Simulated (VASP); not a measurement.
# Rb2S5 (Rb2S5 (P2_12_12_1)) (P2_12_12_1) in VASP: single point with PBEsol

Aim: the single point of Rb2S5 (Rb2S5 (P2_12_12_1)) with PBEsol.

Program: VASP 6.6.1. These are calculated values, not measurements. Logs are shortened: lines on timing, memory, paths and dates and some standing lists are left out, and cuts for length are marked.

## Step 1: The cell of the first run

It takes space group P2_12_12_1 (No. 19, orthorhombic). Conventional cell: a = 6.471 Å, b = 6.751 Å, c = 18.330 Å, α = 90.00°, β = 90.00°, γ = 90.00°. Rb (site symmetry 1) has 12 S at 3.31 to 4.35 Å and 2 Rb at 4.10 to 4.36 Å within 4.4 Å. Within 4.4 Å of Rb (site symmetry 1) lie 13 S at 3.34 to 4.36 Å and 4 Rb at 4.02 to 4.36 Å. S (site symmetry 1) has 1 S at 2.06 Å within 2.7 Å. S (site symmetry 1) has 2 S at 2.06 to 2.09 Å within 2.7 Å. S (site symmetry 1) has 1 S at 2.05 Å within 2.7 Å. Within 2.7 Å of S (site symmetry 1) lie 2 S at 2.05 to 2.08 Å. S (site symmetry 1) has 2 S at 2.08 to 2.09 Å within 2.8 Å.

## Step 2: Single point, PBEsol

INCAR reads:

```
PREC     = Accurate       # precision mode
ENCUT    = 520            # plane-wave cutoff, eV
EDIFF    = 1E-6           # SCF threshold, eV
ISMEAR   = -1             # smearing method
SIGMA    = 0.01           # smearing width, eV
LREAL    = Auto         
LASPH    = T              # aspherical terms in the spheres
NELM     = 80             # most SCF steps
ALGO     = Normal         # electronic algorithm
ISIF     = 2              # what is computed and relaxed
LWAVE    = F              # write WAVECAR
LCHARG   = T              # write CHGCAR
GGA      = PS             # functional
LVHAR    = T            
NBANDS   = 116            # bands
KPAR     = 4
```

KPOINTS reads:

```
Automatic mesh
0
Gamma
  4 4 2
```

POSCAR reads:

```
Rb2S5
1.0
    6.4706610185      0.0000000000      0.0000000000
    0.0000000000      6.7511063349      0.0000000000
    0.0000000000      0.0000000000     18.3303689279
Rb S
8 20
Direct
    0.4172256519      0.7162320998      0.3246943425
    0.9172256519      0.7837679002      0.6753056575
    0.5827743481      0.2162320998      0.1753056575
    0.0827743481      0.2837679002      0.8246943425
    0.8794879026      0.5739501421      0.0073115741
    0.3794879026      0.9260498579      0.9926884259
    0.1205120974      0.0739501421      0.4926884259
    0.6205120974      0.4260498579      0.5073115741
    0.5531409497      0.7116693966      0.1505891567
    0.0531409497      0.7883306034      0.8494108433
    0.4468590503      0.2116693966      0.3494108433
    0.9468590503      0.2883306034      0.6505891567
    0.2512860460      0.6222385415      0.1384325055
    0.7512860460      0.8777614585      0.8615674945
    0.7487139540      0.1222385415      0.3615674945
    0.2487139540      0.3777614585      0.6384325055
    0.5947502135      0.9217281653      0.5375153631
    0.0947502135      0.5782718347      0.4624846369
    0.4052497865      0.4217281653      0.9624846369
    0.9052497865      0.0782718347      0.0375153631
    0.4329453575      0.9092321914      0.6334907545
    0.9329453575      0.5907678086      0.3665092455
    0.5670546425      0.4092321914      0.8665092455
    0.0670546425      0.0907678086      0.1334907545
    0.4474322029      0.1769536079      0.6896452343
    0.9474322029      0.3230463921      0.3103547657
    0.5525677971      0.6769536079      0.8103547657
    0.0525677971      0.8230463921      0.1896452343
```

Potentials or basis: VASP PAW PBE potentials, release 64 (Rb_sv, S).

The run is started by

```bash
> cat potpaw_PBE.64/Rb_sv/POTCAR potpaw_PBE.64/S/POTCAR > POTCAR
> mpirun -np 4 vasp_std > vasp.out
```

OUTCAR:

```text
PREC = Accurate
   ENCUT = 520
   EDIFF = 1E-6
   ISMEAR = -1
   LREAL = Auto
   LASPH = T
   NELM = 80
   ISIF = 2
   GGA = PS

 ion  position               nearest neighbor table
   1  0.417  0.716  0.325-   9 3.31  22 3.34  11 3.38  18 3.41  11 3.44  28 3.50  22 3.53  15 3.55
                            13 3.63  26 4.04   8 4.10  17 4.30   7 4.36   3 4.48   3 4.48   7 5.65
   2  0.917  0.784  0.675-  10 3.31  21 3.34  12 3.38  17 3.41  12 3.44  27 3.50  21 3.53  16 3.55
                            14 3.63  25 4.04   7 4.10  18 4.30   8 4.36   4 4.48   4 4.48   8 5.65
   3  0.583  0.216  0.175-  11 3.31  24 3.34   9 3.38  20 3.41   9 3.44  26 3.50  24 3.53  13 3.55
                            15 3.63  28 4.04   6 4.10  19 4.30   5 4.36   1 4.48   1 4.48   5 5.65
   4  0.083  0.284  0.825-  12 3.31  23 3.34  10 3.38  19 3.41  10 3.44  25 3.50  23 3.53  14 3.55
                            16 3.63  27 4.04   5 4.10  20 4.30   6 4.36   2 4.48   2 4.48   6 5.65
   5  0.879  0.574  0.007-  19 3.34  20 3.40  13 3.42  10 3.43  20 3.45  23 3.46  14 3.47   9 3.50
                            19 3.65  28 3.91   6 4.02   6 4.02   4 4.10  24 4.18  27 4.24   3 4.36
   6  0.379  0.926  0.993-  20 3.34  19 3.40  14 3.42   9 3.43  19 3.45  24 3.46  13 3.47  10 3.50
                            20 3.65  27 3.91   5 4.02   5 4.02   3 4.10  23 4.18  28 4.24   4 4.36
   7  0.121  0.074  0.493-  17 3.34  18 3.40  15 3.42  12 3.43  18 3.45  21 3.46  16 3.47  11 3.50
                            17 3.65  26 3.91   8 4.02   8 4.02   2 4.10  22 4.18  25 4.24   1 4.36
   8  0.621  0.426  0.507-  18 3.34  17 3.40  16 3.42  11 3.43  17 3.45  22 3.46  15 3.47  12 3.50
                            18 3.65  25 3.91   7 4.02   7 4.02   1 4.10  21 4.18  26 4.24   2 4.36
   9  0.553  0.712  0.151-  13 2.06   1 3.31   3 3.38   6 3.43   3 3.44   5 3.50
[... 5 lines left out ...]
  15  0.749  0.122  0.362-  11 2.06  26 2.09   7 3.42   8 3.47   1 3.55   3 3.63
  16  0.249  0.378  0.638-  12 2.06  25 2.09   8 3.42   7 3.47   2 3.55   4 3.63
  17  0.595  0.922  0.538-  21 2.05   7 3.34   8 3.40   2 3.41   8 3.45   7 3.65   1 4.30
  18  0.095  0.578  0.462-  22 2.05   8 3.34   7 3.40   1 3.41   7 3.45   8 3.65   2 4.30
  19  0.405  0.422  0.962-  23 2.05   5 3.34   6 3.40   4 3.41   6 3.45   5 3.65   3 4.30
  20  0.905  0.078  0.038-  24 2.05   6 3.34   5 3.40   3 3.41   5 3.45   6 3.65   4 4.30
  21  0.433  0.909  0.633-  17 2.05  25 2.08   2 3.34   7 3.46   2 3.53   8 4.18
  22  0.933  0.591  0.367-  18 2.05  26 2.08   1 3.34   8 3.46   1 3.53   7 4.18
  23  0.567  0.409  0.867-  19 2.05  27 2.08   4 3.34   5 3.46   4 3.53   6 4.18
  24  0.067  0.091  0.133-  20 2.05  28 2.08   3 3.34   6 3.46   3 3.53   5 4.18
  25  0.447  0.177  0.690-  21 2.08  16 2.09   4 3.50   8 3.91   2 4.04   7 4.24
  26  0.947  0.323  0.310-  22 2.08  15 2.09   3 3.50   7 3.91   1 4.04   8 4.24
  27  0.553  0.677  0.810-  23 2.08  14 2.09   2 3.50   6 3.91   4 4.04   5 4.24
  28  0.053  0.823  0.190-  24 2.08  13 2.09   1 3.50   5 3.91   3 4.04   6 4.24

  LATTYP: Found a simple orthorhombic cell.
 ALAT       =     6.4706610185
 B/A-ratio  =     1.0433410614
 C/A-ratio  =     2.8328433332

  Lattice vectors:

 A1 = (   6.4706610185,   0.0000000000,   0.0000000000)
 A2 = (   0.0000000000,   6.7511063349,   0.0000000000)
 A3 = (   0.0000000000,   0.0000000000,  18.3303689279)

Analysis of symmetry for initial positions (statically):
=====================================================================
 Subroutine PRICEL returns:
 Original cell was already a primitive cell.

 Routine SETGRP: Setting up the symmetry group for a
 simple orthorhombic supercell.

 Subroutine GETGRP returns: Found  4 space group operations
 (whereof  1 operations were pure point group operations)
 out of a pool of  8 trial point group operations.

The static configuration has the point symmetry C_1 .
 The point group associated with its full space group is D_2 .

Analysis of symmetry for dynamics (positions and initial velocities):
=====================================================================
 Subroutine PRICEL returns:
 Original cell was already a primitive cell.

 Routine SETGRP: Setting up the symmetry group for a
 simple orthorhombic supercell.

 Subroutine GETGRP returns: Found  4 space group operations
 (whereof  1 operations were pure point group operations)
 out of a pool of  8 trial point group operations.

The dynamic configuration has the point symmetry C_1 .
 The point group associated with its full space group is D_2 .

 Subroutine INISYM returns: Found  4 space group operations
 (whereof  1 operations are pure point group operations),
 and found     1 'primitive' translations

----------------------------------------------------------------------------------------
[... 85 lines left out ...]
     0.038635929  0.000000000  0.000000000     0.250000000  0.000000000  0.000000000
     0.000000000  0.037030968  0.000000000     0.000000000  0.250000000  0.000000000
     0.000000000  0.000000000  0.027277138     0.000000000  0.000000000  0.500000000

  Length of vectors
     0.038635929  0.037030968  0.027277138

  Shift w.r.t. Gamma in fractional coordinates (k-lattice)
     0.000000000  0.000000000  0.000000000

 Subroutine IBZKPT returns following result:
 ===========================================

 Found     18 irreducible k-points:

 Following reciprocal coordinates:
            Coordinates               Weight
  0.000000  0.000000  0.000000      1.000000
  0.250000  0.000000  0.000000      2.000000
  0.500000  0.000000  0.000000      1.000000
  0.000000  0.250000  0.000000      2.000000
  0.250000  0.250000  0.000000      4.000000
  0.500000  0.250000  0.000000      2.000000
[... 10 lines left out ...]
  0.250000  0.500000  0.500000      2.000000
  0.500000  0.500000  0.500000      1.000000
   k-points           NKPTS =     18   k-points in BZ     NKDIM =     18   number of bands    NBANDS=    116
   number of dos      NEDOS =    301   number of ions     NIONS =     28
   total plane-waves  NPLWV = 336000
   dimension x,y,z NGX =    48 NGY =   50 NGZ =  140
   dimension x,y,z NGXF=    96 NGYF=  100 NGZF=  280
   ions per type =               8  20
   NGX,Y,Z   is equivalent  to a cutoff of  12.33, 12.31, 12.70 a.u.
   NGXF,Y,Z  is equivalent  to a cutoff of  24.66, 24.62, 25.39 a.u.
 SYSTEM =  unknown system
   PREC   = accura    normal or accurate (medium, high low for compatibility)
   ISTART =      0    job   : 0-new  1-cont  2-samecut
   ICHARG =      2    charge: 1-file 2-atom 10-const
   ISPIN  =      1    spin polarized calculation?
   LNONCOLLINEAR =      F non collinear calculations
   LSORBIT =      F    spin-orbit coupling
   LASPH  =      T    aspherical Exc in radial PAW
   ENCUT  =  520.0 eV  38.22 Ry    6.18 a.u.  12.03 12.55 34.08*2*pi/ulx,y,z
   NELM   =     80;   NELMIN=  2; NELMDL= -5     # of ELM steps
   EDIFF  = 0.1E-05   stopping-criterion for ELM
   LREAL  =      T    real-space projection
   EDIFFG = 0.1E-04   stopping-criterion for IOM
   NSW    =      0    number of steps for IOM
   IBRION =     -1    ionic relax: 0-MD 1-quasi-New 2-CG
   NFREE  =      0    steps in history (QN), initial steepest desc. (CG)
   ISIF   =      2    stress and relaxation
   ISYM   =      2    0-nonsym 1-usesym 2-fastsym
   POTIM  = 0.5000    time-step for ionic-motion
   TEBEG  =    0.0;   TEEND  =   0.0 temperature during run
   PSTRESS=    0.0 pullay stress
   NELECT =     192.0000    total number of electrons
   NUPDOWN=      -1.0000    fix difference up-down
   EMIN   =  10.00;   EMAX   =-10.00  energy-range for DOS
   EFERMI =   0.00;   METHOD = LEGACY
   ISMEAR =    -1;   SIGMA  =   0.01  broadening in eV -4-tet -1-fermi 0-gaus
   EFERMI_NEDOS =   21; number of points for ismear=-14 and -15
   IALGO  =     38    algorithm
   IMIX   =      4    mixing-type and parameters
     AMIX     =   0.40;   BMIX     =  1.00
     AMIX_MAG =   1.60;   BMIX_MAG =  1.00
  volume/ion in A,a.u.               =      28.60       192.99
  Fermi-wavevector in a.u.,A,eV,Ry     =   1.017053  1.921952 14.073826  1.034397
  Thomas-Fermi vector in A             =   2.150432
   LORBIT       =      0    0 simple, 1 ext, 2 COOP (PROOUT), +10 PAW based schemes
   GGA     = PS    functional components
   LHFCALC =     F    Hartree Fock is set to
   AEXX    =    0.0000 exact exchange contribution
   IVDW    =     0    specifies the selected vdW correction
   LEPSILON=     F    determine dielectric tensor
   LRPA    =     F    only Hartree local field effects (RPA)
 non-spin polarized calculation
  energy-cutoff  :      520.00
  volume of cell :      800.75
 maximum number of plane-waves:     21602
   NGX = 25   NGY = 25   NGZ = 69

 number of electron     191.9999988 magnetization

 Free energy of the ion-electron system (eV)
  ---------------------------------------------------
  ext. energy  EPLUGINS =         0.00000000
  ---------------------------------------------------
  free energy    TOTEN  =      -113.30554943 eV

  energy without entropy =     -113.30554943  energy(sigma->0) =     -113.30554943

 E-fermi :   1.9103     XC(G=0):  -8.3457

 val. band max:        1.6886952281   @ k =   0.0000   0.5000   0.5000
 cond. band min:       3.4758611722   @ k =   0.0000   0.2500   0.0000
 fundamental gap:      1.7871659440
 Fermi energy:         1.9103212031

 k-point     1 :       0.0000    0.0000    0.0000
  band No.  band energies     occupation
      1     -24.3961      2.00000
      2     -24.3954      2.00000
      3     -24.3881      2.00000
      4     -24.3874      2.00000
      5     -24.2959      2.00000
      6     -24.2959      2.00000
[... 1987 lines left out ...]
    107       4.6462      0.00000
    108       4.6462      0.00000
 [bands above 108 left out]

------------------------ aborting loop because EDIFF is reached ----------------------------------------

  FORCE on cell =-STRESS in cart. coord.  units (eV):
  Direction    XX          YY          ZZ          XY          YZ          ZX
  --------------------------------------------------------------------------------------
  -------------------------------------------------------------------------------------
  Total       -0.8809708     -0.7184506     -0.7631445      0.0000000      0.0000000      0.0000000
  in kB       -1.7626956     -1.4375161     -1.5269420      0.0000000      0.0000000      0.0000000
  external PRESSURE =      -1.5757179 kB  Pullay stress =       0.0000000 kB

 VOLUME and BASIS-vectors are now :
 -----------------------------------------------------------------------------
  energy-cutoff  :      520.00
  volume of cell :      800.75
      direct lattice vectors                 reciprocal lattice vectors
     6.470661019  0.000000000  0.000000000     0.154543716  0.000000000  0.000000000
     0.000000000  6.751106335  0.000000000     0.000000000  0.148123870  0.000000000
     0.000000000  0.000000000 18.330368928     0.000000000  0.000000000  0.054554276

 POSITION                                       TOTAL-FORCE (eV/Angst)
 -----------------------------------------------------------------------------------
      2.69973      4.83536      5.95177         0.001425     -0.000189      0.002074
      5.93506      5.29130     12.37860         0.001425      0.000189     -0.002074
      3.77094      1.45981      3.21342        -0.001425     -0.000189     -0.002074
      0.53560      1.91575     15.11695        -0.001425      0.000189      0.002074
      5.69087      3.87480      0.13402         0.000027      0.001043      0.001280
      2.45554      6.25186     18.19635         0.000027     -0.001043     -0.001280
[... 20 lines left out ...]
      3.57548      4.57019     14.85410         0.034946     -0.015415      0.059803
      0.34015      5.55647      3.47627         0.034946      0.015415     -0.059803
 -----------------------------------------------------------------------------------
    total drift:                                0.000000      0.000000      0.000000

  FREE ENERGIE OF THE ION-ELECTRON SYSTEM (eV)
  ---------------------------------------------------
  free  energy   TOTEN  =      -113.3055494328 eV

  energy  without entropy=     -113.3055494327  energy(sigma->0) =     -113.30554943
```

Run time: 14 min. Hardware: 4 MPI ranks of Intel Xeon Platinum 8488C (Sapphire Rapids), shared host; peak memory 1.3 GiB.

What came out:

```yaml
Free_energy: -113.3055 eV
Pressure: -0.2 GPa
Largest_force: 0.082 eV/Å
Band_gap_on_the_k_mesh: 1.79 eV, indirect (least direct gap 1.82 eV)
```

Forces in eV/Å, atoms in the order of the input:
```
Rb   0.001  0.000  0.002
Rb   0.001  0.000 -0.002
Rb  -0.001  0.000 -0.002
Rb  -0.001  0.000  0.002
Rb   0.000  0.001  0.001
Rb   0.000 -0.001 -0.001
Rb   0.000  0.001 -0.001
Rb   0.000 -0.001  0.001
S   -0.077 -0.020 -0.003
S   -0.077  0.020  0.003
S    0.077 -0.020  0.003
S    0.077  0.020 -0.003
S    0.037  0.065  0.028
S    0.037 -0.065 -0.028
S   -0.037  0.065 -0.028
S   -0.037 -0.065  0.028
S   -0.045  0.004  0.068
S   -0.045 -0.004 -0.068
S    0.045  0.004 -0.068
S    0.045 -0.004  0.068
S    0.037  0.052 -0.034
S    0.037 -0.052  0.034
S   -0.037  0.052  0.034
S   -0.037 -0.052 -0.034
S   -0.035 -0.015 -0.060
S   -0.035  0.015  0.060
S    0.035 -0.015  0.060
S    0.035  0.015 -0.060
```

Caveat: the PAW data sets were made with another functional, which shifts forces and pressure a little.
